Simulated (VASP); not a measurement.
# Ta2O5 (P1) in VASP: further runs

Ta2O5 is run at these levels: r2SCAN; tasks: single point.

Program: VASP 6.6.1. These are calculated values, not measurements. Logs are shortened: lines on timing, memory, paths and dates and some standing lists are left out, and cuts for length are marked.

## 1. The cell of the first run

The typed cell holds 7 atoms: a = 3.958 Å, b = 3.958 Å, c = 5.768 Å, α = 111.11°, β = 111.11°, γ = 80.79°.

## 2. Single point, r2SCAN (atom 5 (O) moved -0.033 Å towards its neighbour atom 1 (Ta) at 2.141 Å)

POSCAR

```
Ta2O5
1.0
    3.0140615553     -2.5646497160      0.0080547645
    3.0140615553      2.5646497160      0.0080547645
   -2.7406136253      0.0000000000      5.0749196123
Ta O
2 5
Direct
    0.2283136835      0.1530344410      0.2937755656
    0.8469655590      0.7716863165      0.7062244344
    0.6330858335      0.2167974832      0.6478207565
    0.2364297572      0.1138242488      0.9596519125
    0.2775804156      0.7320415580      0.5032074356
    0.8861757512      0.7635702428      0.0403480875
    0.7832025168      0.3669141665      0.3521792435
```

INCAR.step1

```
SYSTEM = Ta2O5
ALGO = Normal ; EDIFF = 1E-4
ENCUT = 520 ; GGA = PE
ISMEAR = 0 ; LASPH = .True.
LCHARG = .False. ; LREAL = .False.
LWAVE = .True. ; NBANDS = 35
NELM = 100 ; PREC = Accurate
SIGMA = 0.05
```

INCAR.step2

```
SYSTEM = Ta2O5
ALGO = Normal ; EDIFF = 1E-6
ENCUT = 520 ; ISIF = 2
ISMEAR = 0 ; ISTART = 1
LASPH = .True. ; LCHARG = .False.
LMIXTAU = .True. ; LREAL = .False.
LWAVE = .False. ; METAGGA = R2SCAN
NBANDS = 35 ; NELM = 100
PREC = Accurate ; SIGMA = 0.05
```

KPOINTS

```
k-points
0
Gamma
  6 6 6
  0 0 0
```

Potentials or basis: VASP PAW PBE potentials, release 64 (Ta_pv, O).

Command:

```sh
cat potpaw_PBE.64/Ta_pv/POTCAR potpaw_PBE.64/O/POTCAR > POTCAR
cp INCAR.step1 INCAR
mpirun -np 1 vasp_std > vasp.out
cp INCAR.step2 INCAR
mpirun -np 1 vasp_std > vasp.out
```

OUTCAR:

```text
SYSTEM = Ta2O5
   EDIFF = 1E-6
   ENCUT = 520
   ISIF = 2
   ISMEAR = 0
   ISTART = 1
   LASPH = .True.
   LREAL = .False.
   METAGGA = R2SCAN
   NELM = 100
   PREC = Accurate

 ion  position               nearest neighbor table
   1  0.228  0.153  0.294-   4 1.89   7 1.92   6 1.99   3 2.05   5 2.17   5 2.33   7 2.35   2 3.07
                             2 3.34   2 3.34   2 3.34
   2  0.847  0.772  0.706-   6 1.89   3 1.92   4 1.99   7 2.05   5 2.13   3 2.35   5 2.35   1 3.07
                             1 3.34   1 3.34   1 3.34
   3  0.633  0.217  0.648-   2 1.92   1 2.05   2 2.35
   4  0.236  0.114  0.960-   1 1.89   2 1.99
   5  0.278  0.732  0.503-   2 2.13   1 2.17   1 2.33   2 2.35
   6  0.886  0.764  0.040-   2 1.89   1 1.99
   7  0.783  0.367  0.352-   1 1.92   2 2.05   1 2.35

  LATTYP: Found a base centered monoclinic cell.
 ALAT       =     6.0281446361
 B/A-ratio  =     0.8508918982
 C/A-ratio  =     0.9567867228
 COS(beta)  =    -0.4728168814

  Lattice vectors:

 A1 = (   3.0140615553,  -2.5646497160,   0.0080547645)
 A2 = (   3.0140615553,   2.5646497160,   0.0080547645)
 A3 = (  -2.7406136253,   0.0000000000,   5.0749196123)

Analysis of symmetry for initial positions (statically):
=====================================================================
 Subroutine PRICEL returns:
 Original cell was already a primitive cell.

 Routine SETGRP: Setting up the symmetry group for a
 base centered monoclinic supercell.

 Subroutine GETGRP returns: Found  1 space group operations
 (whereof  1 operations were pure point group operations)
 out of a pool of  4 trial point group operations.

The static configuration has the point symmetry C_1 .

Analysis of symmetry for dynamics (positions and initial velocities):
=====================================================================
 Subroutine PRICEL returns:
 Original cell was already a primitive cell.

 Routine SETGRP: Setting up the symmetry group for a
 base centered monoclinic supercell.

 Subroutine GETGRP returns: Found  1 space group operations
 (whereof  1 operations were pure point group operations)
 out of a pool of  4 trial point group operations.

The dynamic configuration has the point symmetry C_1 .

 Subroutine INISYM returns: Found  1 space group operations
 (whereof  1 operations are pure point group operations),
 and found     1 'primitive' translations

[... 109 lines left out ...]
   NFREE  =      0    steps in history (QN), initial steepest desc. (CG)
   ISIF   =      2    stress and relaxation
   ISYM   =      2    0-nonsym 1-usesym 2-fastsym
   POTIM  = 0.5000    time-step for ionic-motion
   TEBEG  =    0.0;   TEEND  =   0.0 temperature during run
   PSTRESS=    0.0 pullay stress
   NELECT =      52.0000    total number of electrons
   NUPDOWN=      -1.0000    fix difference up-down
   EMIN   =  10.00;   EMAX   =-10.00  energy-range for DOS
   EFERMI =   0.00;   METHOD = LEGACY
   ISMEAR =     0;   SIGMA  =   0.05  broadening in eV -4-tet -1-fermi 0-gaus
   EFERMI_NEDOS =   21; number of points for ismear=-14 and -15
   IALGO  =     38    algorithm
   IMIX   =      4    mixing-type and parameters
     AMIX     =   0.40;   BMIX     =  1.00
     AMIX_MAG =   1.60;   BMIX_MAG =  1.00
  volume/ion in A,a.u.               =      11.22        75.75
  Fermi-wavevector in a.u.,A,eV,Ry     =   1.426661  2.695998 27.692768  2.035361
  Thomas-Fermi vector in A             =   2.546914
   LORBIT       =      0    0 simple, 1 ext, 2 COOP (PROOUT), +10 PAW based schemes
   METAGGA = R2SCAN    functional components
   LHFCALC =     F    Hartree Fock is set to
   AEXX    =    0.0000 exact exchange contribution
   IVDW    =     0    specifies the selected vdW correction
   LEPSILON=     F    determine dielectric tensor
   LRPA    =     F    only Hartree local field effects (RPA)
 non-spin polarized calculation
 Gauss-broadening in eV      SIGMA  =   0.05
  energy-cutoff  :      520.00
  volume of cell :       78.57
 maximum number of plane-waves:      2136
 NGX is ok and might be reduce to    30
   NGX = 15   NGY = 15   NGZ = 21

 number of electron      51.9999985 magnetization

 Free energy of the ion-electron system (eV)
  ---------------------------------------------------
  ext. energy  EPLUGINS =         0.00000000
  ---------------------------------------------------
  free energy    TOTEN  =      -145.70259632 eV

  energy without entropy =     -145.70259632  energy(sigma->0) =     -145.70259632

 E-fermi :   3.1504     XC(G=0): -12.1112

 val. band max:        2.8655892647   @ k =   0.0000   0.0000   0.0000
 cond. band min:       5.6827192406   @ k =   0.5000   0.0000   0.0000
 fundamental gap:      2.8171299759
 Fermi energy:         3.1503612111

 k-point     1 :       0.0000    0.0000    0.0000
  band No.  band energies     occupation
      1     -33.3019      2.00000
      2     -33.1427      2.00000
      3     -32.9905      2.00000
      4     -32.9611      2.00000
      5     -32.9029      2.00000
      6     -32.7362      2.00000
[... 901 lines left out ...]
     34      10.0672      0.00000
     35      10.6470      0.00000

 [... further k-points ...]

------------------------ aborting loop because EDIFF is reached ----------------------------------------

  FORCE on cell =-STRESS in cart. coord.  units (eV):
  Direction    XX          YY          ZZ          XY          YZ          ZX
  --------------------------------------------------------------------------------------
  -------------------------------------------------------------------------------------
  Total        0.7794226      0.3287039      1.3952667     -0.0058926      0.1649672      0.0746098
  in kB       15.8934414      6.7027001     28.4513037     -0.1201585      3.3638951      1.5213900
  external PRESSURE =      17.0158151 kB  Pullay stress =       0.0000000 kB

 VOLUME and BASIS-vectors are now :
 -----------------------------------------------------------------------------
  energy-cutoff  :      520.00
  volume of cell :       78.57
      direct lattice vectors                 reciprocal lattice vectors
     3.014061555 -2.564649716  0.008054765     0.165650051 -0.194958398  0.089456154
     3.014061555  2.564649716  0.008054765     0.165650051  0.194958398  0.089456154
    -2.740613625  0.000000000  5.074919612    -0.000525830  0.000000000  0.196763492

 POSITION                                       TOTAL-FORCE (eV/Angst)
 -----------------------------------------------------------------------------------
      0.34428     -0.19306      1.49396         0.008222      0.030235      0.193916
      2.94323     -0.19306      3.59707         0.016599     -0.050195     -0.115335
      0.78617     -1.06763      3.29448         0.305243      0.221125      0.061593
     -1.57435     -0.31444      4.87298         0.167462      0.001029     -0.037837
      1.66397      1.16553      2.56187        -0.383478     -0.242761     -0.282140
      4.86186     -0.31444      0.21805        -0.167898     -0.048835      0.184755
      2.50134     -1.06763      1.79655         0.053849      0.089402     -0.004952
 -----------------------------------------------------------------------------------
    total drift:                               -0.000189     -0.003106     -0.000032

  FREE ENERGIE OF THE ION-ELECTRON SYSTEM (eV)
  ---------------------------------------------------
  free  energy   TOTEN  =      -145.7025963207 eV

  energy  without entropy=     -145.7025963207  energy(sigma->0) =     -145.70259632
```

Run time: 16 min. Hardware: 1 thread of Intel Xeon Platinum 8259CL at 2.50GHz (Skylake/Cascade Lake), shared host; peak memory 0.37 GiB.

Results:

```
Free energy            : -145.7026 eV
Pressure               : 1.7 GPa
Largest force          : 0.534 eV/Å
Band gap on the k mesh : 2.82 eV (least direct gap 3.37 eV)
```

Forces in eV/Å, atoms in the order of the input:
```
Ta   0.008  0.030  0.194
Ta   0.017 -0.050 -0.115
O    0.305  0.221  0.062
O    0.167  0.001 -0.038
O   -0.383 -0.243 -0.282
O   -0.168 -0.049  0.185
O    0.054  0.089 -0.005
```

Stress tensor (GPa, compression positive):
```
 1.59 -0.01  0.15
-0.01  0.67  0.34
 0.15  0.34  2.85
```

Levels at points of the mesh, in eV from the valence-band top:
| k point | band 24 | band 25 | band 26 | band 27 | band 28 | band 29 |
| --- | --- | --- | --- | --- | --- | --- |
| (0.00, 0.00, 0.00) | -1.53 | -1.07 | 0.00 | 3.93 | 4.24 | 4.57 |
| (0.50, 0.00, 0.00) | -0.97 | -0.80 | -0.63 | 2.82 | 4.18 | 4.58 |
| (0.00, 0.50, 0.00) | -1.00 | -0.78 | -0.62 | 2.83 | 4.21 | 4.53 |
| (0.50, 0.50, 0.00) | -1.07 | -0.35 | -0.25 | 3.26 | 3.40 | 4.33 |
| (0.00, 0.00, 0.50) | -1.12 | -0.89 | -0.77 | 4.41 | 4.47 | 4.54 |
| (0.50, 0.00, 0.50) | -1.31 | -1.08 | -0.58 | 3.65 | 4.15 | 4.58 |
| (0.00, 0.50, 0.50) | -1.35 | -1.11 | -0.57 | 3.70 | 4.12 | 4.58 |
| (0.50, 0.50, 0.50) | -1.03 | -0.58 | -0.16 | 3.30 | 3.71 | 3.96 |

Caveat: the cell differs from its parent crystal (atom 5 (O) moved -0.033 Å towards its neighbour atom 1 (Ta) at 2.141 Å); the PAW data sets were made with another functional, which shifts forces and pressure a little; spin-orbit coupling is left out, which moves the levels of the heavy elements. A k mesh can miss the band edges.

## 3. Single point, r2SCAN (atom 5 (O) moved +0.100 Å towards its neighbour atom 1 (Ta) at 2.141 Å)

POSCAR: that of step 2 with these lines changed.

```diff
@@ -12,3 +12,3 @@
     0.2364297572      0.1138242488      0.9596519125
-    0.2775804156      0.7320415580      0.5032074356
+    0.2745600825      0.6965451018      0.4903680611
     0.8861757512      0.7635702428      0.0403480875
```

INCAR.step1

```
PREC = Accurate ; ENCUT = 520
ISMEAR = 0 ; SIGMA = 0.05
LREAL = False ; LASPH = True
NELM = 80 ; NBANDS = 35
GGA = PE ; ALGO = Normal
EDIFF = 1E-4 ; LWAVE = True
LCHARG = False
```

INCAR.step2

```
PREC = Accurate ; ENCUT = 520
EDIFF = 1E-7 ; ISMEAR = 0
SIGMA = 0.05 ; LREAL = False
LASPH = True ; NELM = 80
ALGO = Normal ; ISIF = 2
LWAVE = False ; LCHARG = False
METAGGA = R2SCAN ; LMIXTAU = True
NBANDS = 35 ; ISTART = 1
```

KPOINTS

```
regular mesh
0
Gamma
  6 6 6
```

Potentials or basis: VASP PAW PBE potentials, release 64 (Ta_pv, O).

Command:

```sh
cat potpaw_PBE.64/Ta_pv/POTCAR potpaw_PBE.64/O/POTCAR > POTCAR
cp INCAR.step1 INCAR
mpirun -np 1 vasp_std > vasp.out
cp INCAR.step2 INCAR
mpirun -np 1 vasp_std > vasp.out
```

OUTCAR:

```text
PREC = Accurate
   ENCUT = 520
   EDIFF = 1E-7
   ISMEAR = 0
   LREAL = False
   LASPH = True
   NELM = 80
   ISIF = 2
   METAGGA = R2SCAN
   ISTART = 1

 ion  position               nearest neighbor table
   1  0.228  0.153  0.294-   4 1.89   7 1.92   6 1.99   5 2.04   3 2.05   7 2.35   5 2.41   2 3.07
                             2 3.34   2 3.34   2 3.34
   2  0.847  0.772  0.706-   6 1.89   3 1.92   4 1.99   7 2.05   5 2.17   3 2.35   5 2.36   1 3.07
                             1 3.34   1 3.34   1 3.34
   3  0.633  0.217  0.648-   2 1.92   1 2.05   2 2.35
   4  0.236  0.114  0.960-   1 1.89   2 1.99
   5  0.275  0.697  0.490-   1 2.04   2 2.17   2 2.36   1 2.41
   6  0.886  0.764  0.040-   2 1.89   1 1.99
   7  0.783  0.367  0.352-   1 1.92   2 2.05   1 2.35

  LATTYP: Found a base centered monoclinic cell.
 ALAT       =     6.0281446361
 B/A-ratio  =     0.8508918982
 C/A-ratio  =     0.9567867228
 COS(beta)  =    -0.4728168814

  Lattice vectors:

 A1 = (   3.0140615553,  -2.5646497160,   0.0080547645)
 A2 = (   3.0140615553,   2.5646497160,   0.0080547645)
[... 191 lines left out ...]
 fundamental gap:      2.8589729208
 Fermi energy:         3.0394334773

 k-point     1 :       0.0000    0.0000    0.0000
  band No.  band energies     occupation
      1     -33.2888      2.00000
      2     -33.1297      2.00000
      3     -32.9674      2.00000
      4     -32.9630      2.00000
      5     -32.8820      2.00000
      6     -32.7111      2.00000
[... 901 lines left out ...]
     34      10.0734      0.00000
     35      10.6474      0.00000

 [... further k-points ...]

------------------------ aborting loop because EDIFF is reached ----------------------------------------

  FORCE on cell =-STRESS in cart. coord.  units (eV):
  Direction    XX          YY          ZZ          XY          YZ          ZX
  --------------------------------------------------------------------------------------
  -------------------------------------------------------------------------------------
  Total        1.5264973      2.1011951      1.4016647      0.1358577     -0.4258851      0.0914743
  in kB       31.1272654     42.8461006     28.5817670      2.7703144     -8.6843509      1.8652810
  external PRESSURE =      34.1850443 kB  Pullay stress =       0.0000000 kB

 VOLUME and BASIS-vectors are now :
 -----------------------------------------------------------------------------
  energy-cutoff  :      520.00
  volume of cell :       78.57
      direct lattice vectors                 reciprocal lattice vectors
     3.014061555 -2.564649716  0.008054765     0.165650051 -0.194958398  0.089456154
     3.014061555  2.564649716  0.008054765     0.165650051  0.194958398  0.089456154
    -2.740613625  0.000000000  5.074919612    -0.000525830  0.000000000  0.196763492

 POSITION                                       TOTAL-FORCE (eV/Angst)
 -----------------------------------------------------------------------------------
      0.34428     -0.19306      1.49396        -0.098470     -0.619313     -0.192193
      2.94323     -0.19306      3.59707        -0.082847     -0.220917     -0.116297
      0.78617     -1.06763      3.29448        -0.619119     -0.333731      0.000052
     -1.57435     -0.31444      4.87298         0.232972     -0.077983     -0.376115
      1.58306      1.08224      2.49640         1.264761      1.054849      0.955107
      4.86186     -0.31444      0.21805        -0.261668      0.088093     -0.116332
      2.50134     -1.06763      1.79655        -0.435628      0.109002     -0.154222
 -----------------------------------------------------------------------------------
    total drift:                               -0.000297     -0.002149     -0.000138

  FREE ENERGIE OF THE ION-ELECTRON SYSTEM (eV)
  ---------------------------------------------------
  free  energy   TOTEN  =      -145.6183314416 eV

  energy  without entropy=     -145.6183314416  energy(sigma->0) =     -145.61833144
```

OSZICAR.step1:

```text
N       E                     dE             d eps       ncg     rms          rms(c)
DAV:   1     0.468579888989E+03    0.46858E+03   -0.29688E+04  7840   0.153E+03
DAV:   2    -0.476431466405E+02   -0.51622E+03   -0.49758E+03  9493   0.431E+02
DAV:   3    -0.802771229657E+02   -0.32634E+02   -0.32440E+02  8834   0.109E+02
DAV:   4    -0.807091564102E+02   -0.43203E+00   -0.43095E+00 10072   0.135E+01
DAV:   5    -0.807147319084E+02   -0.55755E-02   -0.55731E-02  9359   0.148E+00    0.473E+01
DAV:   6    -0.658645842772E+02    0.14850E+02   -0.68471E+01  8689   0.522E+01    0.166E+01
DAV:   7    -0.654600981241E+02    0.40449E+00   -0.47329E+00  8823   0.133E+01    0.127E+01
DAV:   8    -0.653604740085E+02    0.99624E-01   -0.73081E-01  9208   0.697E+00    0.379E+00
DAV:   9    -0.653239133107E+02    0.36561E-01   -0.76943E-02  9183   0.229E+00    0.658E-01
DAV:  10    -0.653226402308E+02    0.12731E-02   -0.98072E-03  9659   0.640E-01    0.191E-01
DAV:  11    -0.653229588630E+02   -0.31863E-03   -0.13187E-03  8998   0.252E-01    0.594E-02
DAV:  12    -0.653229931018E+02   -0.34239E-04   -0.11022E-04  5522   0.968E-02
   1 F= -.65322993E+02 E0= -.65322993E+02  d E =-.289069E-14
```

It took 19 min on 1 thread of Intel Xeon Platinum 8259CL at 2.50GHz (Skylake/Cascade Lake), shared host; peak memory 0.37 GiB.

Results:

```yaml
Free_energy: -145.6183 eV
Pressure: 3.4 GPa
Largest_force: 1.904 eV/Å
Band_gap_on_the_k_mesh: 2.86 eV (least direct gap 3.40 eV)
```

Forces in eV/Å, atoms in the order of the input:
```
Ta  -0.098 -0.619 -0.192
Ta  -0.083 -0.221 -0.116
O   -0.619 -0.334  0.000
O    0.233 -0.078 -0.376
O    1.265  1.055  0.955
O   -0.262  0.088 -0.116
O   -0.436  0.109 -0.154
```

Levels at points of the mesh, in eV from the valence-band top:
```csv
k point,band 22,band 23,band 24,band 25,band 26,band 27,band 28,band 29,band 30,band 31
"(0.00, 0.00, 0.00)",-1.98,-1.70,-1.37,-0.99,0.00,3.97,4.26,4.71,4.99,5.57
"(0.50, 0.00, 0.00)",-2.07,-1.59,-0.94,-0.68,-0.57,2.90,4.24,4.57,5.28,6.07
"(0.00, 0.50, 0.00)",-2.07,-1.50,-0.86,-0.71,-0.60,2.86,4.16,4.70,5.14,5.92
"(0.50, 0.50, 0.00)",-1.89,-1.38,-1.01,-0.29,-0.24,3.46,3.49,4.35,5.31,5.63
"(0.00, 0.00, 0.50)",-1.89,-1.79,-1.03,-0.92,-0.70,4.49,4.59,4.66,5.15,5.60
"(0.50, 0.00, 0.50)",-1.70,-1.64,-1.29,-1.05,-0.48,3.77,4.19,4.69,5.34,5.74
"(0.00, 0.50, 0.50)",-1.82,-1.53,-1.17,-0.93,-0.49,3.62,4.28,4.65,5.10,5.59
"(0.50, 0.50, 0.50)",-1.81,-1.75,-0.95,-0.55,-0.07,3.37,3.84,4.03,4.78,5.72
```

Caveat: the cell differs from its parent crystal (atom 5 (O) moved +0.100 Å towards its neighbour atom 1 (Ta) at 2.141 Å); the cell stands under pressure; the PAW data sets were made with another functional, which shifts forces and pressure a little; spin-orbit coupling is left out, which moves the levels of the heavy elements.
